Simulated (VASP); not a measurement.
# TlSbO3 (R-3) in VASP: single point with LDA

Aim: the single point of TlSbO3 with LDA.

All numbers are computed with VASP 6.6.1; they aren't measurements. Logs are shortened: lines on timing, memory, paths and dates and some standing lists are left out, and cuts for length are marked.

## 1. The structure

The structure is trigonal, space group R-3 (No. 148). The conventional cell has a = 5.333 Å, b = 5.333 Å, c = 21.738 Å, α = 90.00°, β = 90.00°, γ = 120.00°. Around Tl (site symmetry 3) lie 3 O at 2.54 Å. Sb (site symmetry 3) is surrounded by 6 O at 2.00 Å. O (site symmetry 1) has 2 Sb at 2.00 Å as nearest neighbours.

The cell comes from a database or a generator and needn't be the stable form of this composition.

## 2. Single point, LDA

Contents of INCAR:

```
PREC = Accurate
ENCUT = 520
EDIFF = 1E-6
ISMEAR = 0
SIGMA = 0.01
LREAL = False
LASPH = True
NELM = 100
ALGO = Fast
ISIF = 2
LWAVE = False
LCHARG = False
NBANDS = 47
```

Contents of KPOINTS:

```
Automatic mesh
0
Gamma
  4 4 4
```

Contents of POSCAR:

```
TlSbO3
1.0
    2.6665210000      1.5395160000      7.2458500000
   -2.6665210000      1.5395160000      7.2458500000
    0.0000000000     -3.0790330000      7.2458500000
Tl Sb O
2 2 6
Direct
    0.6213950000      0.6213950000      0.6213950000
    0.3786050000      0.3786050000      0.3786050000
    0.8332970000      0.8332970000      0.8332970000
    0.1667030000      0.1667030000      0.1667030000
    0.8304580000      0.4486950000      0.0678390000
    0.4486950000      0.0678390000      0.8304580000
    0.0678390000      0.8304580000      0.4486950000
    0.1695420000      0.5513050000      0.9321610000
    0.9321610000      0.1695420000      0.5513050000
    0.5513050000      0.9321610000      0.1695420000
```

Potentials or basis: VASP PAW LDA potentials, release 64 (Tl_d, Sb, O).

Launch:

```
> cat potpaw_LDA.64/Tl_d/POTCAR potpaw_LDA.64/Sb/POTCAR potpaw_LDA.64/O/POTCAR > POTCAR
> mpirun -np 1 vasp_std > vasp.out
```

OUTCAR:

```text
PREC = Accurate
   ENCUT = 520
   EDIFF = 1E-6
   ISMEAR = 0
   LREAL = False
   LASPH = True
   NELM = 100
   ISIF = 2

 ion  position               nearest neighbor table
   1  0.621  0.621  0.621-   8 2.54  10 2.54   9 2.54   2 3.65   2 3.65   2 3.65
   2  0.379  0.379  0.379-   5 2.54   6 2.54   7 2.54   1 3.65   1 3.65   1 3.65
   3  0.833  0.833  0.833-   9 2.00  10 2.00   8 2.00   5 2.00   7 2.00   6 2.00   4 3.08   4 3.08
                             4 3.08
   4  0.167  0.167  0.167-   7 2.00   6 2.00   5 2.00   8 2.00   9 2.00  10 2.00   3 3.08   3 3.08
                             3 3.08
   5  0.830  0.449  0.068-   4 2.00   3 2.00   2 2.54
   6  0.449  0.068  0.830-   4 2.00   3 2.00   2 2.54
   7  0.068  0.830  0.449-   4 2.00   3 2.00   2 2.54
   8  0.170  0.551  0.932-   3 2.00   4 2.00   1 2.54
   9  0.932  0.170  0.551-   3 2.00   4 2.00   1 2.54
  10  0.551  0.932  0.170-   3 2.00   4 2.00   1 2.54

  LATTYP: Found a trigonal (rhomboedric) cell.
 ALAT       =     7.8729147068
 COS(alpha) =     0.7705706792

  Lattice vectors:

 A1 = (   2.6665210000,   1.5395160000,   7.2458500000)
 A2 = (  -2.6665210000,   1.5395160000,   7.2458500000)
 A3 = (   0.0000000000,  -3.0790330000,   7.2458500000)

Analysis of symmetry for initial positions (statically):
=====================================================================
 Subroutine PRICEL returns:
 Original cell was already a primitive cell.

 Routine SETGRP: Setting up the symmetry group for a
 trigonal (rhombohedral) supercell.

 Subroutine GETGRP returns: Found  6 space group operations
 (whereof  6 operations were pure point group operations)
 out of a pool of 12 trial point group operations.

The static configuration has the point symmetry S_6 .

Analysis of symmetry for dynamics (positions and initial velocities):
=====================================================================
 Subroutine PRICEL returns:
 Original cell was already a primitive cell.

 Routine SETGRP: Setting up the symmetry group for a
 trigonal (rhombohedral) supercell.

 Subroutine GETGRP returns: Found  6 space group operations
 (whereof  6 operations were pure point group operations)
 out of a pool of 12 trial point group operations.

The dynamic configuration has the point symmetry S_6 .

 Subroutine INISYM returns: Found  6 space group operations
 (whereof  6 operations are pure point group operations),
 and found     1 'primitive' translations

----------------------------------------------------------------------------------------

                                     Primitive cell

  volume of cell :     178.4719

  direct lattice vectors                    reciprocal lattice vectors
     2.666521000  1.539516000  7.245850000     0.187510243  0.108259109  0.046003349
    -2.666521000  1.539516000  7.245850000    -0.187510243  0.108259109  0.046003349
     0.000000000 -3.079033000  7.245850000     0.000000000 -0.216518218  0.046003334

  length of vectors
     7.872914707  7.872914707  7.872914736     0.221351381  0.221351381  0.221351407

  position of ions in fractional coordinates (direct lattice)
     0.621395000  0.621395000  0.621395000
     0.378605000  0.378605000  0.378605000
     0.833297000  0.833297000  0.833297000
     0.166703000  0.166703000  0.166703000
     0.830458000  0.448695000  0.067839000
     0.448695000  0.067839000  0.830458000
     0.067839000  0.830458000  0.448695000
     0.169542000  0.551305000  0.932161000
     0.932161000  0.169542000  0.551305000
     0.551305000  0.932161000  0.169542000

  ion indices of the primitive-cell ions
   primitive index   ion index
                 1           1
                 2           2
                 3           3
                 4           4
                 5           5
                 6           6
                 7           7
                 8           8
                 9           9
                10          10

----------------------------------------------------------------------------------------

 KPOINTS: Automatic mesh

Automatic generation of k-mesh.
 Grid dimensions read from file:
 generate k-points for:    4    4    4

 Generating k-lattice:

  Cartesian coordinates                     Fractional coordinates (reciprocal lattice)
     0.046877561  0.027064777  0.011500837     0.250000000 -0.000000000 -0.000000000
    -0.046877561  0.027064777  0.011500837    -0.000000000  0.250000000 -0.000000000
     0.000000000 -0.054129555  0.011500834     0.000000000  0.000000000  0.250000000

  Length of vectors
     0.055337845  0.055337845  0.055337852

  Shift w.r.t. Gamma in fractional coordinates (k-lattice)
     0.000000000  0.000000000  0.000000000

 Subroutine IBZKPT returns following result:
 ===========================================

 Found     14 irreducible k-points:

 Following reciprocal coordinates:
            Coordinates               Weight
  0.000000  0.000000  0.000000      1.000000
  0.250000  0.000000  0.000000      6.000000
  0.500000  0.000000  0.000000      3.000000
  0.250000  0.250000  0.000000      6.000000
  0.500000  0.250000 -0.000000      6.000000
  0.500000  0.000000 -0.250000      6.000000
 -0.250000  0.250000  0.000000      6.000000
  0.500000  0.500000  0.000000      3.000000
  0.250000  0.250000  0.250000      2.000000
  0.500000  0.250000  0.250000      6.000000
 -0.250000  0.250000  0.250000      6.000000
  0.500000  0.500000  0.250000      6.000000
 -0.250000  0.500000  0.250000      6.000000
  0.500000  0.500000  0.500000      1.000000
   k-points           NKPTS =     14   k-points in BZ     NKDIM =     14   number of bands    NBANDS=     47
   number of dos      NEDOS =    301   number of ions     NIONS =     10
   total plane-waves  NPLWV = 216000
   dimension x,y,z NGX =    60 NGY =   60 NGZ =   60
   dimension x,y,z NGXF=   120 NGYF=  120 NGZF=  120
   ions per type =               2   2   6
   NGX,Y,Z   is equivalent  to a cutoff of  12.67, 12.67, 12.67 a.u.
   NGXF,Y,Z  is equivalent  to a cutoff of  25.34, 25.34, 25.34 a.u.
 SYSTEM =  unknown system
   PREC   = accura    normal or accurate (medium, high low for compatibility)
   ISTART =      0    job   : 0-new  1-cont  2-samecut
   ICHARG =      2    charge: 1-file 2-atom 10-const
   ISPIN  =      1    spin polarized calculation?
   LNONCOLLINEAR =      F non collinear calculations
   LSORBIT =      F    spin-orbit coupling
   LASPH  =      T    aspherical Exc in radial PAW
   ENCUT  =  520.0 eV  38.22 Ry    6.18 a.u.  14.64 14.64 14.64*2*pi/ulx,y,z
   NELM   =    100;   NELMIN=  2; NELMDL= -5     # of ELM steps
   EDIFF  = 0.1E-05   stopping-criterion for ELM
   LREAL  =      F    real-space projection
   EDIFFG = 0.1E-04   stopping-criterion for IOM
   NSW    =      0    number of steps for IOM
   IBRION =     -1    ionic relax: 0-MD 1-quasi-New 2-CG
   NFREE  =      0    steps in history (QN), initial steepest desc. (CG)
   ISIF   =      2    stress and relaxation
   ISYM   =      2    0-nonsym 1-usesym 2-fastsym
   POTIM  = 0.5000    time-step for ionic-motion
   TEBEG  =    0.0;   TEEND  =   0.0 temperature during run
   PSTRESS=    0.0 pullay stress
   NELECT =      72.0000    total number of electrons
   NUPDOWN=      -1.0000    fix difference up-down
   EMIN   =  10.00;   EMAX   =-10.00  energy-range for DOS
   EFERMI =   0.00;   METHOD = LEGACY
   ISMEAR =     0;   SIGMA  =   0.01  broadening in eV -4-tet -1-fermi 0-gaus
   EFERMI_NEDOS =   21; number of points for ismear=-14 and -15
   IALGO  =     68    algorithm
   IMIX   =      4    mixing-type and parameters
     AMIX     =   0.40;   BMIX     =  1.00
     AMIX_MAG =   1.60;   BMIX_MAG =  1.00
  volume/ion in A,a.u.               =      17.85       120.44
  Fermi-wavevector in a.u.,A,eV,Ry     =   1.209657  2.285921 19.909009  1.463271
  Thomas-Fermi vector in A             =   2.345228
   LORBIT       =      0    0 simple, 1 ext, 2 COOP (PROOUT), +10 PAW based schemes
   GGA     = CA    functional components
   LHFCALC =     F    Hartree Fock is set to
   AEXX    =    0.0000 exact exchange contribution
   IVDW    =     0    specifies the selected vdW correction
   LEPSILON=     F    determine dielectric tensor
   LRPA    =     F    only Hartree local field effects (RPA)
 non-spin polarized calculation
 RMM-DIIS sequential band-by-band and
 Gauss-broadening in eV      SIGMA  =   0.01
  energy-cutoff  :      520.00
  volume of cell :      178.47
 maximum number of plane-waves:      4836
 NGX is ok and might be reduce to    60
   NGX = 29   NGY = 29   NGZ = 29

 number of electron      72.0000004 magnetization

 Free energy of the ion-electron system (eV)
  ---------------------------------------------------
  ext. energy  EPLUGINS =         0.00000000
  ---------------------------------------------------
  free energy    TOTEN  =       -62.41364813 eV

  energy without entropy =      -62.41364813  energy(sigma->0) =      -62.41364813

 E-fermi :   3.3186     XC(G=0):  -9.8132

 val. band max:        3.2079591141   @ k =   0.0000   0.0000   0.0000
 cond. band min:       5.6609216646   @ k =   0.0000   0.0000   0.0000
 fundamental gap:      2.4529625506
 Fermi energy:         3.3186440103

 k-point     1 :       0.0000    0.0000    0.0000
  band No.  band energies     occupation
      1     -16.6502      2.00000
      2     -14.4401      2.00000
      3     -14.4401      2.00000
      4     -14.4074      2.00000
      5     -13.4125      2.00000
      6     -13.4125      2.00000
[... 39 lines left out ...]
     46      11.8148      0.00000
     47      11.8466      0.00000

 k-point     2 :       0.2500    0.0000    0.0000
  band No.  band energies     occupation
      1     -16.4294      2.00000
      2     -14.8458      2.00000
      3     -14.5394      2.00000
      4     -14.2466      2.00000
      5     -13.4938      2.00000
      6     -13.3898      2.00000
[... 39 lines left out ...]
     46      11.0229      0.00000
     47      11.2930      0.00000

 k-point     3 :       0.5000    0.0000    0.0000
  band No.  band energies     occupation
      1     -16.0250      2.00000
      2     -15.4104      2.00000
      3     -14.6024      2.00000
      4     -14.0606      2.00000
      5     -13.6384      2.00000
      6     -13.3808      2.00000
[... 39 lines left out ...]
     46      11.4558      0.00000
     47      11.4697      0.00000

 k-point     4 :       0.2500    0.2500    0.0000
  band No.  band energies     occupation
      1     -16.4291      2.00000
      2     -14.8457      2.00000
      3     -14.5391      2.00000
      4     -14.2470      2.00000
      5     -13.4938      2.00000
      6     -13.3902      2.00000
[... 439 lines left out ...]
     46      11.5024      0.00000
     47      11.7009      0.00000

 k-point    13 :      -0.2500    0.5000    0.2500
  band No.  band energies     occupation
      1     -16.0431      2.00000
      2     -15.3579      2.00000
      3     -14.6389      2.00000
      4     -14.0493      2.00000
      5     -13.7109      2.00000
      6     -13.3180      2.00000
[... 39 lines left out ...]
     46      11.3669      0.00000
     47      11.8340      0.00000

 k-point    14 :       0.5000    0.5000    0.5000
  band No.  band energies     occupation
      1     -16.6483      2.00000
      2     -14.4405      2.00000
      3     -14.4405      2.00000
      4     -14.4119      2.00000
      5     -13.4117      2.00000
      6     -13.4117      2.00000
[... 39 lines left out ...]
     46      11.7839      0.00000
     47      11.7906      0.00000

------------------------ aborting loop because EDIFF is reached ----------------------------------------

  FORCE on cell =-STRESS in cart. coord.  units (eV):
  Direction    XX          YY          ZZ          XY          YZ          ZX
  --------------------------------------------------------------------------------------
  -------------------------------------------------------------------------------------
  Total       -1.8444929     -1.8444922     -1.9408241     -0.0000000      0.0000001      0.0000000
  in kB      -16.5583735    -16.5583674    -17.4231570     -0.0000000      0.0000008      0.0000000
  external PRESSURE =     -16.8466326 kB  Pullay stress =       0.0000000 kB

 VOLUME and BASIS-vectors are now :
 -----------------------------------------------------------------------------
  energy-cutoff  :      520.00
  volume of cell :      178.47
      direct lattice vectors                 reciprocal lattice vectors
     2.666521000  1.539516000  7.245850000     0.187510243  0.108259109  0.046003349
    -2.666521000  1.539516000  7.245850000    -0.187510243  0.108259109  0.046003349
     0.000000000 -3.079033000  7.245850000     0.000000000 -0.216518218  0.046003334

 POSITION                                       TOTAL-FORCE (eV/Angst)
 -----------------------------------------------------------------------------------
      0.00000     -0.00000     13.50760         0.000000      0.000000     -0.310869
      0.00000     -0.00000      8.22995         0.000000     -0.000000      0.310869
      0.00000     -0.00000     18.11384         0.000000     -0.000000      0.007169
      0.00000     -0.00000      3.62371         0.000000      0.000000     -0.007169
      1.01798      1.76040      9.76010        -0.075502     -0.087294     -0.154298
      1.01556     -1.76180      9.76010        -0.037848      0.109033     -0.154298
     -2.03354      0.00140      9.76010         0.113349     -0.021739     -0.154298
     -1.01798     -1.76040     11.97745         0.075502      0.087294      0.154298
      2.03354     -0.00140     11.97745        -0.113349      0.021739      0.154298
     -1.01556      1.76179     11.97745         0.037848     -0.109033      0.154298
 -----------------------------------------------------------------------------------
    total drift:                                0.000000     -0.000000      0.000000

  FREE ENERGIE OF THE ION-ELECTRON SYSTEM (eV)
  ---------------------------------------------------
  free  energy   TOTEN  =       -62.4136481261 eV

  energy  without entropy=      -62.4136481261  energy(sigma->0) =      -62.41364813
```

Wall time 4.7 min (1 thread of Intel Xeon Platinum 8259CL at 2.50GHz (Skylake/Cascade Lake), shared host); peak memory 0.41 GiB.

Results:

| Item | Value |
| --- | --- |
| Free energy | -62.4136 eV |
| Pressure | -1.7 GPa |
| Largest force | 0.311 eV/Å |
| Band gap on the k mesh | 2.45 eV, direct |

Forces on the atoms (eV/Å):
```
Tl   0.000  0.000 -0.311
Tl   0.000  0.000  0.311
Sb   0.000  0.000  0.007
Sb   0.000  0.000 -0.007
O   -0.076 -0.087 -0.154
O   -0.038  0.109 -0.154
O    0.113 -0.022 -0.154
O    0.076  0.087  0.154
O   -0.113  0.022  0.154
O    0.038 -0.109  0.154
```

Caveat: spin-orbit coupling is left out, which as a rule narrows the gap of such compounds by several tenths of an eV. A k mesh can miss the band edges.
